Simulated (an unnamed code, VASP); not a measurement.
# SnBi2Te4: VASP beside the unnamed code, part 2 of 3

One calculation is typed for both programs; each brings its own data sets and cutoff. How far apart do they land?

VASP 6.6.1 and the unnamed code.

So far: Starting point; the unnamed code: single point, PBEsol.

### Step 3. VASP: single point, PBEsol

Level of this step: PBEsol; plane waves and PAW (Te, Bi, Sn) (VASP).

The same cell, functional, mesh and smearing now go to VASP, with its own data sets and cutoff.

Lines of VASP's logs that name or quote its potential files are left out.

The input, INCAR:

```
SYSTEM = SnBi2Te4
PREC = Normal
ENCUT = 350
EDIFF = 1E-06
NELM = 120
ISMEAR = 0
SIGMA = 0.05
LREAL = .FALSE.
ALGO = Normal
GGA = PS
NBANDS = 26
LORBIT = 11
LWAVE = .FALSE.
LCHARG = .FALSE.
KPAR = 4
IDIPOL = 3
LDIPOL = .TRUE.
DIPOL = 0.5 0.5 0.5
LVHAR = .TRUE.
LVACPOTAV = .TRUE.
```

The input, POSCAR:

```
SnBi2Te4
1.0
    4.4390673410      0.0000000000      0.0000000000
   -2.2195336710      3.8443450870      0.0000000000
    0.0000000000      0.0000000000     35.2217464403
Te Bi Sn
4 2 1
Direct
    0.6666666670      0.3333333330      0.6593013915
    0.3333333330      0.6666666670      0.5527903638
    0.0000000000      0.0000000000      0.4472096362
    0.6666666670      0.3333333330      0.3406986085
    0.0000000000      0.0000000000      0.6112177282
    0.3333333330      0.6666666670      0.3887822718
    0.6666666670      0.3333333330      0.5000000000
```

The input, KPOINTS:

```
Automatic mesh
0
Gamma
9 9 1
0 0 0
```

The projector-augmented-wave data sets are Te, Bi and Sn (PBE family, release 64).

The run is started by

```sh
> mpirun -np 4 vasp_std
```

Numbers of over 12 decimals in the logs are rounded to 6 here.

Output:

```text
[banner, memory and clock lines left out]
running    4 mpi-ranks, on    1 nodes
 distrk:  each k-point on    1 cores,    4 groups
 distr:  one band on    1 cores,    1 groups

 POSCAR found type information on POSCAR TeBiSn
 POSCAR found :  3 types and       7 ions
|                                                                             |
|               ----> ADVICE to this user running VASP <----                  |
|                                                                             |
|     You enforced a specific xc type in the INCAR file but a different       |
|     [... a line on the potential file left out ...]
|     I HOPE YOU KNOW WHAT YOU ARE DOING!                                     |
|                                                                             |

 LDA part: xc-table for (Slater+PW92), standard interpolation
 POSCAR, INCAR and KPOINTS ok, starting setup
 FFT: planning ... GRIDC
 FFT: planning ... GRID_SOFT
 FFT: planning ... GRID
 WAVECAR not read
 entering main loop
       N       E                     dE             d eps       ncg     rms          rms(c)
DAV:   1     0.217354817525E+03    0.21735E+03   -0.93961E+03   624   0.756E+02
DAV:   2    -0.211783097562E+01   -0.21947E+03   -0.21531E+03   992   0.151E+02
DAV:   3    -0.276399659821E+02   -0.25522E+02   -0.25380E+02   764   0.582E+01
DAV:   4    -0.287754522862E+02   -0.11355E+01   -0.11334E+01   910   0.136E+01
DAV:   5    -0.288044729708E+02   -0.29021E-01   -0.29008E-01   968   0.268E+00    0.840E+00
DAV:   6    -0.284064958455E+02    0.39798E+00   -0.63309E-01   724   0.355E+00    0.570E+00
DAV:   7    -0.284090930980E+02   -0.25973E-02   -0.63928E-01   806   0.347E+00    0.137E+00
DAV:   8    -0.283929863089E+02    0.16107E-01   -0.22838E-01   836   0.233E+00    0.858E-01
DAV:   9    -0.283899888138E+02    0.29975E-02   -0.17415E-02   808   0.654E-01    0.705E-01
DAV:  10    -0.283889801994E+02    0.10086E-02   -0.81291E-03   720   0.342E-01    0.188E-01
DAV:  11    -0.283889497179E+02    0.30482E-04   -0.18079E-03   872   0.197E-01    0.854E-02
DAV:  12    -0.283889658820E+02   -0.16164E-04   -0.46600E-04   834   0.103E-01    0.920E-02
DAV:  13    -0.283889765800E+02   -0.10698E-04   -0.45534E-05   768   0.289E-02    0.426E-02
DAV:  14    -0.283889798580E+02   -0.32780E-05   -0.23859E-05   810   0.229E-02    0.433E-02
DAV:  15    -0.283889817476E+02   -0.18896E-05   -0.80775E-06   672   0.108E-02    0.166E-02
DAV:  16    -0.283889836920E+02   -0.19445E-05   -0.36125E-07   376   0.258E-03    0.116E-02
DAV:  17    -0.283889991686E+02   -0.15477E-04   -0.63105E-06   664   0.743E-03    0.992E-03
DAV:  18    -0.283890058461E+02   -0.66775E-05   -0.59131E-07   466   0.316E-03    0.839E-03
DAV:  19    -0.283890155375E+02   -0.96914E-05   -0.62858E-07   502   0.243E-03    0.683E-03
DAV:  20    -0.283890220381E+02   -0.65006E-05   -0.31553E-07   518   0.172E-03    0.290E-03
DAV:  21    -0.283890274266E+02   -0.53884E-05   -0.26827E-07   422   0.166E-03    0.261E-03
DAV:  22    -0.283890303123E+02   -0.28857E-05   -0.63052E-08   380   0.931E-04    0.109E-03
DAV:  23    -0.283890317454E+02   -0.14332E-05   -0.36159E-08   380   0.628E-04    0.518E-04
DAV:  24    -0.283890326233E+02   -0.87792E-06   -0.10814E-08   360   0.317E-04
|                                                                             |
|           W    W    AA    RRRRR   N    N  II  N    N   GGGG   !!!           |
|           W    W   A  A   R    R  NN   N  II  NN   N  G    G  !!!           |
|           W    W  A    A  R    R  N N  N  II  N N  N  G       !!!           |
|           W WW W  AAAAAA  RRRRR   N  N N  II  N  N N  G  GGG   !            |
|           WW  WW  A    A  R   R   N   NN  II  N   NN  G    G                |
|           W    W  A    A  R    R  N    N  II  N    N   GGGG   !!!           |
|                                                                             |
|     Did not find any points to average over, which means that no vacuum     |
|     field-free region was found. Please increase the size of  your cell     |
|     in the dimension of the dipole correction to obtain accurate            |
|     workfunction values.                                                    |
|                                                                             |

   1 F= -.28389033E+02 E0= -.28389033E+02  d E =-.200823E-13
```

From OUTCAR (step 3):

```text
ion  position               nearest neighbor table
   1  0.667  0.333  0.659-   5 3.07   5 3.07   5 3.07
   2  0.333  0.667  0.553-   7 3.17   7 3.17   7 3.17   5 3.29   5 3.29   5 3.29
   3  0.000  0.000  0.447-   7 3.17   7 3.17   7 3.17   6 3.29   6 3.29   6 3.29
   4  0.667  0.333  0.341-   6 3.07   6 3.07   6 3.07
   5  0.000  0.000  0.611-   1 3.07   1 3.07   1 3.07   2 3.29   2 3.29   2 3.29
   6  0.333  0.667  0.389-   4 3.07   4 3.07   4 3.07   3 3.29   3 3.29   3 3.29
   7  0.667  0.333  0.500-   2 3.17   3 3.17   2 3.17   3 3.17   3 3.17   2 3.17

  LATTYP: Found a hexagonal cell.
 ALAT       =     4.4390673410
 C/A-ratio  =     7.9344924811

 Subroutine GETGRP returns: Found 12 space group operations
 (whereof  6 operations were pure point group operations)

The static configuration has the point symmetry C_3v.
 The point group associated with its full space group is D_3d.

 Found     12 irreducible k-points:

   k-points           NKPTS =     12   k-points in BZ     NKDIM =     12   number of bands    NBANDS=     26

   dimension x,y,z NGX =    20 NGY =   20 NGZ =  162
   dimension x,y,z NGXF=    40 NGYF=   40 NGZF=  324

   ENCUT  =  350.0 eV  25.72 Ry    5.07 a.u.   6.77  6.77 53.73*2*pi/ulx,y,z

   NELECT =      38.0000    total number of electrons

 k-points in reciprocal lattice and weights: Automatic mesh
   0.00000000  0.00000000  0.00000000       0.012
   0.11111111 -0.00000000  0.00000000       0.074
   0.22222222 -0.00000000  0.00000000       0.074
   0.33333333 -0.00000000  0.00000000       0.074
   0.44444444 -0.00000000  0.00000000       0.074
   0.11111111  0.11111111  0.00000000       0.074
   0.22222222  0.11111111  0.00000000       0.148
   0.33333333  0.11111111  0.00000000       0.148
   0.44444444  0.11111111  0.00000000       0.074
   0.22222222  0.22222222  0.00000000       0.074
   0.33333333  0.22222222  0.00000000       0.148
   0.33333333  0.33333333  0.00000000       0.025

 dipolmoment           0.000000      0.000000      0.000004 electrons x Angstroem

 average (electrostatic) potential at core
       1 -94.8964       2 -94.8220       3 -94.8221       4 -94.8964       5 -68.1574
       6 -68.1574       7 -50.0098

 E-fermi :  -0.9152

 k-point     1 :       0.0000    0.0000    0.0000
  band No.  band energies     occupation
    ...
     15      -2.0983      2.00000
     16      -2.0870      2.00000
     17      -1.9226      2.00000
     18      -1.9226      2.00000
     19      -1.5846      2.00000
     20      -0.5092      0.00000
     21       0.0545      0.00000
     22       0.0545      0.00000
     23       0.3977      0.00000
     24       0.4665      0.00000
    ...

 k-point     2 :       0.1111   -0.0000    0.0000
  band No.  band energies     occupation
    ...
     15      -2.1790      2.00000
     16      -1.8705      2.00000
     17      -1.8368      2.00000
     18      -1.5930      2.00000
     19      -1.3288      2.00000
     20      -0.2315      0.00000
     21       0.1820      0.00000
     22       0.2262      0.00000
     23       0.4192      0.00000
     24       0.6570      0.00000
    ...

 k-point     3 :       0.2222   -0.0000    0.0000
  band No.  band energies     occupation
    ...
     15      -2.4328      2.00000
     16      -2.4090      2.00000
     17      -1.9030      2.00000
     18      -1.8511      2.00000
     19      -1.2793      2.00000
     20      -0.0061      0.00000
     21       0.4926      0.00000
     22       0.5650      0.00000
     23       0.9314      0.00000
     24       1.0573      0.00000
    ...

  Total       -2.4743248     -2.4743248     -1.9763227      0.0000000      0.0000000     -0.0000000
  in kB       -6.5954177     -6.5954177     -5.2679720      0.0000000      0.0000000     -0.0000000
  external PRESSURE =      -6.1529358 kB  Pullay stress =       0.0000000 kB

  energy-cutoff  :      350.00
  volume of cell :      601.07
      direct lattice vectors                 reciprocal lattice vectors
     4.439067341  0.000000000  0.000000000     0.225272546  0.130061165  0.000000000
    -2.219533671  3.844345087  0.000000000     0.000000000  0.260122330  0.000000000
     0.000000000  0.000000000 35.221746440     0.000000000  0.000000000  0.028391551

 POSITION                                       TOTAL-FORCE (eV/Angst)
 -----------------------------------------------------------------------------------
      2.21953      1.28145     23.22175        -0.000000      0.000000     -0.172759
     -0.00000      2.56290     19.47024        -0.000000     -0.000000      0.042997
      0.00000      0.00000     15.75150         0.000000      0.000000     -0.042997
      2.21953      1.28145     12.00000        -0.000000      0.000000      0.172759
      0.00000      0.00000     21.52816         0.000000     -0.000000     -0.022862
     -0.00000      2.56290     13.69359        -0.000000      0.000000      0.022862
      2.21953      1.28145     17.61087         0.000000     -0.000000      0.000000
 -----------------------------------------------------------------------------------
    total drift:                                0.000000     -0.000000      0.000106

  FREE ENERGIE OF THE ION-ELECTRON SYSTEM (eV)
  ---------------------------------------------------
  free  energy   TOTEN  =       -28.3890326233 eV

  energy  without entropy=      -28.3890326233  energy(sigma->0) =      -28.38903262

 vacuum level on the upper side and lower side of the slab         3.993         3.993

 total charge
# of ion       s       p       d       tot
------------------------------------------
    1        1.396   1.927   0.017   3.340
    2        1.382   1.962   0.023   3.367
    3        1.382   1.962   0.023   3.367
    4        1.396   1.927   0.017   3.340
    5        1.799   1.589   0.123   3.511
    6        1.799   1.589   0.123   3.511
    7        1.613   1.041   0.113   2.767
--------------------------------------------------
tot         10.768  11.996   0.440  23.204

[... 3 further parts left out ...]
```

The data sets Bi and Sn keep the semicore shell frozen, which is cheaper and a little less accurate.

### Step 4. Side by side

Known differences besides the potentials themselves: the data sets hold 108 valence electrons in the unnamed code (default PAW (the set named soft_2) files) and 38 in VASP; the cutoff is 420 eV in the unnamed code and 350 eV in VASP (PREC = Normal); the unnamed code makes its cores anew for this functional, VASP keeps those of its PBE data sets; VASP leaves aspherical gradient terms in its spheres out (LASPH is not set), the unnamed code keeps them. Total energies have different zeros and are not compared.

The two programs side by side:

| quantity | unnamed code | VASP | difference |
| --- | --- | --- | --- |
| gap on the k mesh (eV) | 0.665 | 0.658 | +0.008 |

Forces (eV/Å; atoms numbered as in POSCAR):

| atom | unnamed code x, y, z | VASP x, y, z |
| --- | --- | --- |
| Te1 | 0.000, 0.000, -0.199 | 0.000, 0.000, -0.173 |
| Te2 | 0.000, 0.000, 0.042 | 0.000, 0.000, 0.043 |
| Te3 | 0.000, 0.000, -0.042 | 0.000, 0.000, -0.043 |
| Te4 | 0.000, 0.000, 0.199 | 0.000, 0.000, 0.173 |
| Bi5 | 0.000, 0.000, 0.006 | 0.000, 0.000, -0.023 |
| Bi6 | 0.000, 0.000, -0.006 | 0.000, 0.000, 0.023 |
| Sn7 | 0.000, 0.000, 0.000 | 0.000, 0.000, 0.000 |

The forces differ by 12 meV/Å r.m.s., which is 21.6 % of the r.m.s. force of 0.06 eV/Å (both taken over all components). A gap on the mesh is an upper bound, since the band edges may lie between its points; neither run holds spin-orbit coupling, which can move the band edges of a compound of Bi.

### Step 5. VASP: single point, LDA

A single point gives forces, pressure and levels at one fixed geometry, so differences don't come from the geometry; what else differs is listed under the comparison. The cell compared in this pair holds 447.48 Å³, against 601.07 Å³ for the pair before.

Changes to INCAR since step 3:

```diff
@@ -9,3 +9,3 @@
 ALGO = Normal
-GGA = PS
+GGA = CA
 NBANDS = 26
```

The input, POSCAR:

```
SnBi2Te4
1.0
    4.4390673410      0.0000000000      0.0000000000
   -2.2195336710      3.8443450870      0.0000000000
    0.0000000000      0.0000000000     26.2217464644
Te Bi Sn
4 2 1
Direct
    0.6666666670      0.3333333330      0.7139778610
    0.3333333330      0.6666666670      0.5709094190
    0.0000000000      0.0000000000      0.4290905810
    0.6666666670      0.3333333330      0.2860221390
    0.0000000000      0.0000000000      0.6493906070
    0.3333333330      0.6666666670      0.3506093930
    0.6666666670      0.3333333330      0.5000000000
```

KPOINTS is that of step 3.

The run is started by

```sh
> mpirun -np 4 vasp_std
```

Output:

```text
[banner, memory and clock lines left out]
running    4 mpi-ranks, on    1 nodes
[...]
[... a notice as in an earlier step ...]

 LDA part: xc-table for (Slater(with rela. corr.)+CA(PZ))
 , standard interpolation
 POSCAR, INCAR and KPOINTS ok, starting setup
[...]
entering main loop
       N       E                     dE             d eps       ncg     rms          rms(c)
DAV:   1     0.194668067385E+03    0.19467E+03   -0.10068E+04   624   0.788E+02
DAV:   2    -0.805099859451E+01   -0.20272E+03   -0.19887E+03   942   0.153E+02
DAV:   3    -0.295388126305E+02   -0.21488E+02   -0.21352E+02   748   0.547E+01
DAV:   4    -0.305398408784E+02   -0.10010E+01   -0.99922E+00   992   0.127E+01
[...]
DAV:  18    -0.300826754742E+02   -0.74151E-05   -0.70909E-07   506   0.223E-03    0.141E-03
DAV:  19    -0.300826798955E+02   -0.44213E-05   -0.21246E-07   444   0.138E-03    0.914E-04
DAV:  20    -0.300826807267E+02   -0.83113E-06   -0.34230E-08   362   0.792E-04
 [... a notice as in an earlier step ...]

   1 F= -.30082681E+02 E0= -.30082681E+02  d E =-.273706E-12
```

Hardware: 4 MPI ranks of Intel Xeon 6975P-C (Granite Rapids), shared host.

Parts of OUTCAR (step 5):

```text
  Total       -3.7176336     -3.7176336     -3.1110270      0.0000000     -0.0000000      0.0000000
  in kB      -13.3107171    -13.3107171    -11.1388061      0.0000000     -0.0000000      0.0000000
  external PRESSURE =     -12.5867468 kB  Pullay stress =       0.0000000 kB

 POSITION                                       TOTAL-FORCE (eV/Angst)
 -----------------------------------------------------------------------------------
      2.21953      1.28145     18.72175        -0.000000      0.000000     -0.282447
     -0.00000      2.56290     14.97024         0.000000     -0.000000      0.034465
      0.00000      0.00000     11.25150        -0.000000      0.000000     -0.034465
      2.21953      1.28145      7.50000         0.000000     -0.000000      0.282447
      0.00000      0.00000     17.02816         0.000000     -0.000000     -0.008191
     -0.00000      2.56290      9.19359        -0.000000      0.000000      0.008191
      2.21953      1.28145     13.11087        -0.000000     -0.000000      0.000000
 -----------------------------------------------------------------------------------
    total drift:                                0.000000     -0.000000      0.000059

  FREE ENERGIE OF THE ION-ELECTRON SYSTEM (eV)
  ---------------------------------------------------
  free  energy   TOTEN  =       -30.0826807267 eV

  energy  without entropy=      -30.0826807267  energy(sigma->0) =      -30.08268073

[... 1 part as in an earlier step ...]

[... 2 further parts left out ...]
[key lines of the parts left out:]
E-fermi :   0.2773
```

### Step 6. The unnamed code: single point, LDA

The same cell, functional (in two slightly different forms), mesh and smearing now go to the unnamed code, which takes its cutoff from its data sets.

The input, input.yaml:

```yaml
crystal:
  lattice:
    - [4.439067341, 0.0, 0.0]
    - [-2.219533671, 3.844345087, 0.0]
    - [0.0, 0.0, 26.2217464644]
  atoms:
    - { symbol: Te, position: [0.666666667, 0.333333333, 0.713977861] }
    - { symbol: Te, position: [0.333333333, 0.666666667, 0.570909419] }
    - { symbol: Te, position: [0.0, 0.0, 0.429090581] }
    - { symbol: Te, position: [0.666666667, 0.333333333, 0.286022139] }
    - { symbol: Bi, position: [0.0, 0.0, 0.649390607] }
    - { symbol: Bi, position: [0.333333333, 0.666666667, 0.350609393] }
    - { symbol: Sn, position: [0.666666667, 0.333333333, 0.5] }
hamiltonian:
  xc: lda
  pseudopotentials: { kind: paw }
kpoints:
  mp_grid: { grid: [9, 9, 1] }
scf:
  occupations: { method: gaussian, width: 0.05 }
  n_extra_bands: 5
efield:
  axis: 3
  dipole_correction: true
  ramp_width: 0.04
output:
  forces: true
  eigenvalues: true
  write_density: true
  write_potential: true
  elf: true
  volumetric_format: npy
```

The run is started by

```sh
> dft run input.yaml --threads 4 --pin off --max-ram 9216MiB --backend cpu --events-out ev --progress --plain --runs-dir out
```

Output:

```text
[...]
Crystal: 7 atoms, lattice volume = 447.482 Å³
Basis set: ecut = 420 eV, 8793 PW (Γ)
Bands: 59, of which v1, the nominal top of the filled ones, is band 54 counted from 1 (53 counted from 0)
Symmetry: 6 space group operations
k-points: 12 of 81 (time reversal used)
[...]
k-point 0: bands = [... 50 lower, 1.0048, 1.1887, 1.1887, 1.4755, 2.5488, 3.1254, 3.1254, 3.4448, ... 1 higher]
  k-point 1: bands = [... 50 lower, 1.2074, 1.2701, 1.4940, 1.7374, 2.8274, 3.2374, 3.2938, 3.4791, ... 1 higher]
  k-point 2: bands = [... 50 lower, 0.6803, 1.1892, 1.2554, 1.7872, 3.0512, 3.5556, 3.6128, 3.9855, ... 1 higher]
  k-point 11: bands = [... 50 lower, 0.0258, 1.0088, 1.0088, 1.6742, 3.6382, 3.6382, 3.9416, 4.8684, ... 1 higher]
[key lines of the parts left out:]
SCF converged after 9 iterations
Free energy (F): -57361.241179 eV
Fermi energy:    2.227627 eV
Dipole field:    D = 0.000074 V/Å  (p = 0.000184 e·Å, saw-weighted, corrected)
Work function:   Φ+ = 5.0245 eV   Φ− = 5.0264 eV
```

Run time: 9.6 s. Hardware: 4 threads of Arm Neoverse V2, shared host; peak memory 1 GiB; 37 s of CPU time.

### Step 7. Side by side

What differs besides the data sets and the points named for the pairs above, as far as they apply: the two LDA forms differ slightly; VASP's log shows a relativistic correction to its local exchange, the unnamed code's none. Total energies have different zeros and are not compared.

The two programs side by side:

| quantity | unnamed code | VASP | difference |
| --- | --- | --- | --- |
| gap on the k mesh (eV) | 0.649 | 0.643 | +0.006 |

Forces (eV/Å; atoms numbered as in POSCAR):

| atom | unnamed code x, y, z | VASP x, y, z |
| --- | --- | --- |
| Te1 | 0.000, 0.000, -0.363 | 0.000, 0.000, -0.282 |
| Te2 | 0.000, 0.000, 0.039 | 0.000, 0.000, 0.034 |
| Te3 | 0.000, 0.000, -0.039 | 0.000, 0.000, -0.034 |
| Te4 | 0.000, 0.000, 0.363 | 0.000, 0.000, 0.282 |
| Bi5 | 0.000, 0.000, 0.043 | 0.000, 0.000, -0.008 |
| Bi6 | 0.000, 0.000, -0.042 | 0.000, 0.000, 0.008 |
| Sn7 | 0.000, 0.000, 0.000 | 0.000, 0.000, 0.000 |

The forces differ by 29 meV/Å r.m.s., which is 33.5 % of the r.m.s. force of 0.09 eV/Å (both taken over all components). A gap on the mesh is an upper bound, since the band edges may lie between its points; neither run holds spin-orbit coupling, which can move the band edges of a compound of Bi.

### Step 8. Other set-ups

Further runs change the set-up of one program: the unnamed code's method, potentials or start, or VASP's data sets, cutoff or form of LDA. The table gives the unnamed code less VASP for each quantity, since a change that brings one quantity closer may part another.

| run | r.m.s. force difference (meV/Å) | gap on the k mesh (eV) |
| --- | --- | --- |
| as above | 29 | 0.0060 |
| cores kept as stored | 29 | 0.0057 |
| unnamed code's larger PAW set (cutoff 770 eV) | 28 | 0.0054 |
| norm-conserving potentials (cutoff 1120 eV) | 32 | 0.0041 |

Wall times of the further runs, in the table's order: the unnamed code 9.3 s, the unnamed code 29 s and the unnamed code 37 s, on 4 threads of Arm Neoverse V2, shared host.

(Part 2 of 3 ends here.)

[Lines on the potential files, build, host, timing and source positions are cut from VASP's logs without a mark.]

[Logs are printed without paths, hosts, clocks, repeated set-up lines and the standing remarks that a program may print on its own settings, such as how far it seeks lower states.]

[Hosts, paths, dates, database ids (printed as entryN), source tags and the programs' standing remarks are cut or masked in the printed files.]
